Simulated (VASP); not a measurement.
# ZnPt (P4/mmm) in VASP: relaxation of cell and atoms with PBEsol

Aim: the relaxation of cell and atoms of ZnPt with PBEsol.

All numbers are computed with VASP 6.6.1; they aren't measurements. Logs are shortened: lines on timing, memory, paths and dates and some standing lists are left out, and cuts for length are marked.

## Step 1: The cell of the first run

The structure is tetragonal, space group P4/mmm (No. 123). The conventional cell has a = 2.874 Å, b = 2.874 Å, c = 3.522 Å, α = 90.00°, β = 90.00°, γ = 90.00°. Within 3.6 Å of Zn (site symmetry 4/mmm) lie 8 Pt at 2.69 Å and 6 Zn at 2.87 to 3.52 Å. Pt (site symmetry 4/mmm) has 8 Zn at 2.69 Å and 6 Pt at 2.87 to 3.52 Å within 3.6 Å.

## Step 2: Relaxation of cell and atoms, PBEsol

Input file INCAR:

```
SYSTEM = ZnPt
PREC = Accurate
ENCUT = 600
EDIFF = 1E-6
ISMEAR = 0
SIGMA = 0.05
LREAL = .False.
LASPH = .True.
NELM = 100
ALGO = Normal
ISIF = 3
LWAVE = .False.
LCHARG = .False.
GGA = PS
IBRION = 2
NSW = 80
EDIFFG = -0.01
```

Input file KPOINTS:

```
regular mesh
0
Gamma
  12 12 10
  0 0 0
```

Input file POSCAR:

```
ZnPt
1.0
    2.8735150201      0.0000000000      0.0000000000
    0.0000000000      2.8735150201      0.0000000000
    0.0000000000      0.0000000000      3.5216612152
Zn Pt
1 1
Direct
    0.5000000000      0.5000000000      0.5000000000
    0.0000000000      0.0000000000      0.0000000000
```

Potentials or basis: VASP PAW PBE potentials, release 64 (Zn, Pt).

Run with:

```bash
cat potpaw_PBE.64/Zn/POTCAR potpaw_PBE.64/Pt/POTCAR > POTCAR
mpirun -np 1 vasp_std > vasp.out
```

OUTCAR:

```text
SYSTEM = ZnPt
   PREC = Accurate
   ENCUT = 600
   EDIFF = 1E-6
   ISMEAR = 0
   LREAL = .False.
   LASPH = .True.
   NELM = 100
   ISIF = 3
   GGA = PS
   IBRION = 2
   NSW = 80
   EDIFFG = -0.01

 ion  position               nearest neighbor table
   1  0.500  0.500  0.500-   2 2.69   2 2.69   2 2.69   2 2.69   2 2.69   2 2.69   2 2.69   2 2.69

   2  0.000  0.000  0.000-   1 2.69   1 2.69   1 2.69   1 2.69   1 2.69   1 2.69   1 2.69   1 2.69

  LATTYP: Found a simple tetragonal cell.
 ALAT       =     2.8735150201
 C/A-ratio  =     1.2255586592

  Lattice vectors:

 A1 = (   2.8735150201,   0.0000000000,   0.0000000000)
 A2 = (   0.0000000000,   2.8735150201,   0.0000000000)
 A3 = (   0.0000000000,   0.0000000000,   3.5216612152)

Analysis of symmetry for initial positions (statically):
=====================================================================
 Subroutine PRICEL returns:
 Original cell was already a primitive cell.

 Routine SETGRP: Setting up the symmetry group for a
 simple tetragonal supercell.

 Subroutine GETGRP returns: Found 16 space group operations
 (whereof 16 operations were pure point group operations)
 out of a pool of 16 trial point group operations.

The static configuration has the point symmetry D_4h.

Analysis of symmetry for dynamics (positions and initial velocities):
=====================================================================
 Subroutine PRICEL returns:
 Original cell was already a primitive cell.

 Routine SETGRP: Setting up the symmetry group for a
 simple tetragonal supercell.

 Subroutine GETGRP returns: Found 16 space group operations
 (whereof 16 operations were pure point group operations)
 out of a pool of 16 trial point group operations.

The dynamic configuration has the point symmetry D_4h.

 Subroutine INISYM returns: Found 16 space group operations
 (whereof 16 operations are pure point group operations),
 and found     1 'primitive' translations

----------------------------------------------------------------------------------------

                                     Primitive cell

  volume of cell :      29.0787

  direct lattice vectors                    reciprocal lattice vectors
     2.873515020  0.000000000  0.000000000     0.348005837  0.000000000  0.000000000
     0.000000000  2.873515020  0.000000000     0.000000000  0.348005837  0.000000000
     0.000000000  0.000000000  3.521661215     0.000000000  0.000000000  0.283956900

  length of vectors
     2.873515020  2.873515020  3.521661215     0.348005837  0.348005837  0.283956900

  position of ions in fractional coordinates (direct lattice)
     0.500000000  0.500000000  0.500000000
     0.000000000  0.000000000  0.000000000

  ion indices of the primitive-cell ions
   primitive index   ion index
                 1           1
                 2           2

----------------------------------------------------------------------------------------

 KPOINTS: regular mesh

Automatic generation of k-mesh.
 Grid dimensions read from file:
 generate k-points for:   12   12   10

 Generating k-lattice:

  Cartesian coordinates                     Fractional coordinates (reciprocal lattice)
     0.029000486  0.000000000  0.000000000     0.083333333  0.000000000  0.000000000
     0.000000000  0.029000486  0.000000000     0.000000000  0.083333333  0.000000000
     0.000000000  0.000000000  0.028395690     0.000000000  0.000000000  0.100000000

  Length of vectors
     0.029000486  0.029000486  0.028395690

  Shift w.r.t. Gamma in fractional coordinates (k-lattice)
     0.000000000  0.000000000  0.000000000

 Subroutine IBZKPT returns following result:
 ===========================================

 Found    168 irreducible k-points:

 Following reciprocal coordinates:
            Coordinates               Weight
  0.000000  0.000000  0.000000      1.000000
  0.083333  0.000000  0.000000      4.000000
  0.166667  0.000000  0.000000      4.000000
  0.250000  0.000000  0.000000      4.000000
  0.333333  0.000000  0.000000      4.000000
  0.416667  0.000000  0.000000      4.000000
[... 16 lines left out ...]
  0.333333  0.333333  0.000000      4.000000
  0.416667  0.333333  0.000000      8.000000
 [... further k-points ...]
   k-points           NKPTS =    168   k-points in BZ     NKDIM =    168   number of bands    NBANDS=     15
   number of dos      NEDOS =    301   number of ions     NIONS =      2
   total plane-waves  NPLWV =  16128
   dimension x,y,z NGX =    24 NGY =   24 NGZ =   28
   dimension x,y,z NGXF=    48 NGYF=   48 NGZF=   56
   ions per type =               1   1
   NGX,Y,Z   is equivalent  to a cutoff of  13.89, 13.89, 13.22 a.u.
   NGXF,Y,Z  is equivalent  to a cutoff of  27.77, 27.77, 26.44 a.u.
 SYSTEM =  ZnPt
   PREC   = accura    normal or accurate (medium, high low for compatibility)
   ISTART =      0    job   : 0-new  1-cont  2-samecut
   ICHARG =      2    charge: 1-file 2-atom 10-const
   ISPIN  =      1    spin polarized calculation?
   LNONCOLLINEAR =      F non collinear calculations
   LSORBIT =      F    spin-orbit coupling
   LASPH  =      T    aspherical Exc in radial PAW
   ENCUT  =  600.0 eV  44.10 Ry    6.64 a.u.   5.74  5.74  7.03*2*pi/ulx,y,z
   NELM   =    100;   NELMIN=  2; NELMDL= -5     # of ELM steps
   EDIFF  = 0.1E-05   stopping-criterion for ELM
   LREAL  =      F    real-space projection
   EDIFFG = -.1E-01   stopping-criterion for IOM
   NSW    =     80    number of steps for IOM
   IBRION =      2    ionic relax: 0-MD 1-quasi-New 2-CG
   NFREE  =      1    steps in history (QN), initial steepest desc. (CG)
   ISIF   =      3    stress and relaxation
   ISYM   =      2    0-nonsym 1-usesym 2-fastsym
   POTIM  = 0.5000    time-step for ionic-motion
   TEBEG  =    0.0;   TEEND  =   0.0 temperature during run
   PSTRESS=    0.0 pullay stress
   NELECT =      22.0000    total number of electrons
   NUPDOWN=      -1.0000    fix difference up-down
   EMIN   =  10.00;   EMAX   =-10.00  energy-range for DOS
   EFERMI =   0.00;   METHOD = LEGACY
   ISMEAR =     0;   SIGMA  =   0.05  broadening in eV -4-tet -1-fermi 0-gaus
   EFERMI_NEDOS =   21; number of points for ismear=-14 and -15
   IALGO  =     38    algorithm
   IMIX   =      4    mixing-type and parameters
     AMIX     =   0.40;   BMIX     =  1.00
     AMIX_MAG =   1.60;   BMIX_MAG =  1.00
  volume/ion in A,a.u.               =      14.54        98.12
  Fermi-wavevector in a.u.,A,eV,Ry     =   1.491732  2.818965 30.276571  2.225265
  Thomas-Fermi vector in A             =   2.604350
   LORBIT       =      0    0 simple, 1 ext, 2 COOP (PROOUT), +10 PAW based schemes
   GGA     = PS    functional components
   LHFCALC =     F    Hartree Fock is set to
   AEXX    =    0.0000 exact exchange contribution
   IVDW    =     0    specifies the selected vdW correction
   LEPSILON=     F    determine dielectric tensor
   LRPA    =     F    only Hartree local field effects (RPA)
 conjugate gradient relaxation of ions
 non-spin polarized calculation
 Gauss-broadening in eV      SIGMA  =   0.05
  energy-cutoff  :      600.00
  volume of cell :       29.08
 maximum number of plane-waves:       992
 NGX is ok and might be reduce to    24
   NGX = 11   NGY = 11   NGZ = 15

--------------------------------------- Ionic step        1  -------------------------------------------

 number of electron      22.0000001 magnetization

 Free energy of the ion-electron system (eV)
  ---------------------------------------------------
  ext. energy  EPLUGINS =         0.00000000
  ---------------------------------------------------
  free energy    TOTEN  =        -9.65043501 eV

  energy without entropy =       -9.64979481  energy(sigma->0) =       -9.65011491

------------------------ aborting loop because EDIFF is reached ----------------------------------------

  FORCE on cell =-STRESS in cart. coord.  units (eV):
  Direction    XX          YY          ZZ          XY          YZ          ZX
  --------------------------------------------------------------------------------------
  -------------------------------------------------------------------------------------
  Total       -1.3285442     -1.3285442     -1.2437997      0.0000000     -0.0000000      0.0000000
  in kB      -73.2001682    -73.2001682    -68.5309138      0.0000000     -0.0000000      0.0000000
  external PRESSURE =     -71.6437501 kB  Pullay stress =       0.0000000 kB
[... 93 lines left out ...]
  energy  without entropy=       -9.6756162967  energy(sigma->0) =       -9.67587351

--------------------------------------- Ionic step        4  -------------------------------------------

 number of electron      22.0000020 magnetization

 Free energy of the ion-electron system (eV)
  ---------------------------------------------------
  ext. energy  EPLUGINS =         0.00000000
  ---------------------------------------------------
  free energy    TOTEN  =        -9.67613868 eV

  energy without entropy =       -9.67562501  energy(sigma->0) =       -9.67588185

 E-fermi :   7.6279     XC(G=0): -13.1379

 val. band max:        7.5422730443   @ k =   0.5000   0.4167   0.1000
 cond. band min:       7.6411608948   @ k =   0.2500   0.2500   0.5000
 fundamental gap:      0.0988878504
 Fermi energy:         7.6279419832

 k-point     1 :       0.0000    0.0000    0.0000
  band No.  band energies     occupation
      1      -3.0846      2.00000
      2      -0.2552      2.00000
      3      -0.1857      2.00000
      4       0.6284      2.00000
      5       0.6284      2.00000
      6       0.8786      2.00000
      7       2.8663      2.00000
      8       3.5260      2.00000
      9       6.0687      2.00000
     10       6.0687      2.00000
     11       6.6623      2.00000
     12       9.9882      0.00000
     13      16.0642      0.00000
     14      16.0642      0.00000
     15      16.7544      0.00000
[... 397 lines left out ...]
 k-point    24 :       0.4167    0.3333    0.0000
  band No.  band energies     occupation
      1      -0.2587      2.00000
      2      -0.0174      2.00000
      3       0.0693      2.00000
      4       0.1702      2.00000
      5       0.9140      2.00000
      6       2.2935      2.00000
      7       3.8364      2.00000
      8       4.5573      2.00000
      9       5.1667      2.00000
     10       5.2527      2.00000
     11       6.0783      2.00000
     12       9.2428      0.00000
     13      13.4919      0.00000
     14      16.2347      0.00000
     15      17.2692      0.00000

 [... further k-points ...]

------------------------ aborting loop because EDIFF is reached ----------------------------------------

  FORCE on cell =-STRESS in cart. coord.  units (eV):
  Direction    XX          YY          ZZ          XY          YZ          ZX
  --------------------------------------------------------------------------------------
  -------------------------------------------------------------------------------------
  Total        0.0033667      0.0033667     -0.0197744      0.0000000      0.0000000      0.0000000
  in kB        0.1928250      0.1928250     -1.1325571      0.0000000      0.0000000      0.0000000
  external PRESSURE =      -0.2489691 kB  Pullay stress =       0.0000000 kB
[... 17 lines left out ...]
  FREE ENERGIE OF THE ION-ELECTRON SYSTEM (eV)
  ---------------------------------------------------
  free  energy   TOTEN  =        -9.6761386799 eV

  energy  without entropy=       -9.6756250115  energy(sigma->0) =       -9.67588185

 reached required accuracy - stopping structural energy minimisation
```

Run time: 66 s. Hardware: 1 thread of Intel Xeon 8481C, shared host; peak memory 0.24 GiB.

Results:

```yaml
Free_energy: -9.6761 eV
Relaxed_volume: 13.99 Å³/atom
Relaxed_cell: a = 2.836 Å, b = 2.836 Å, c = 3.478 Å, α = 90.00°, β = 90.00°, γ = 90.00°
Space_group_after_relaxing_to_0.1_Å: P4/mmm (No. 123)
Energy_gained_by_relaxing: 12.9 meV/atom
Ionic_steps: 4
Pressure_after_relaxing: 0.0 GPa
Band_gap_on_the_k_mesh: zero (bands 11 and 12 overlap by 4.69 eV)
```

Stress tensor (GPa, compression positive):
```
 0.02  0.00  0.00
 0.00  0.02  0.00
 0.00  0.00 -0.11
```

The path:
```csv
step,energy change (eV),largest force (eV/Å),pressure (GPa),volume (Å³)
1,0.0000,0.0000,-7.16,29.08
2,0.0362,0.0000,13.49,26.43
3,-0.0257,0.0000,-0.12,28.00
4,-0.0257,0.0000,-0.02,27.97
```

Final structure:
```
CELL_PARAMETERS angstrom
2.83585 0.00000 0.00000
0.00000 2.83585 0.00000
0.00000 0.00000 3.47845
ATOMIC_POSITIONS crystal
Zn 0.50000 0.50000 0.50000
Pt 0.00000 0.00000 0.00000
```

Caveat: the PAW data sets were made with another functional, which shifts forces and pressure a little; spin-orbit coupling is left out, which moves the levels of the heavy elements.

The gap in the log of VASP goes by the Fermi energy; the results here count the filled bands.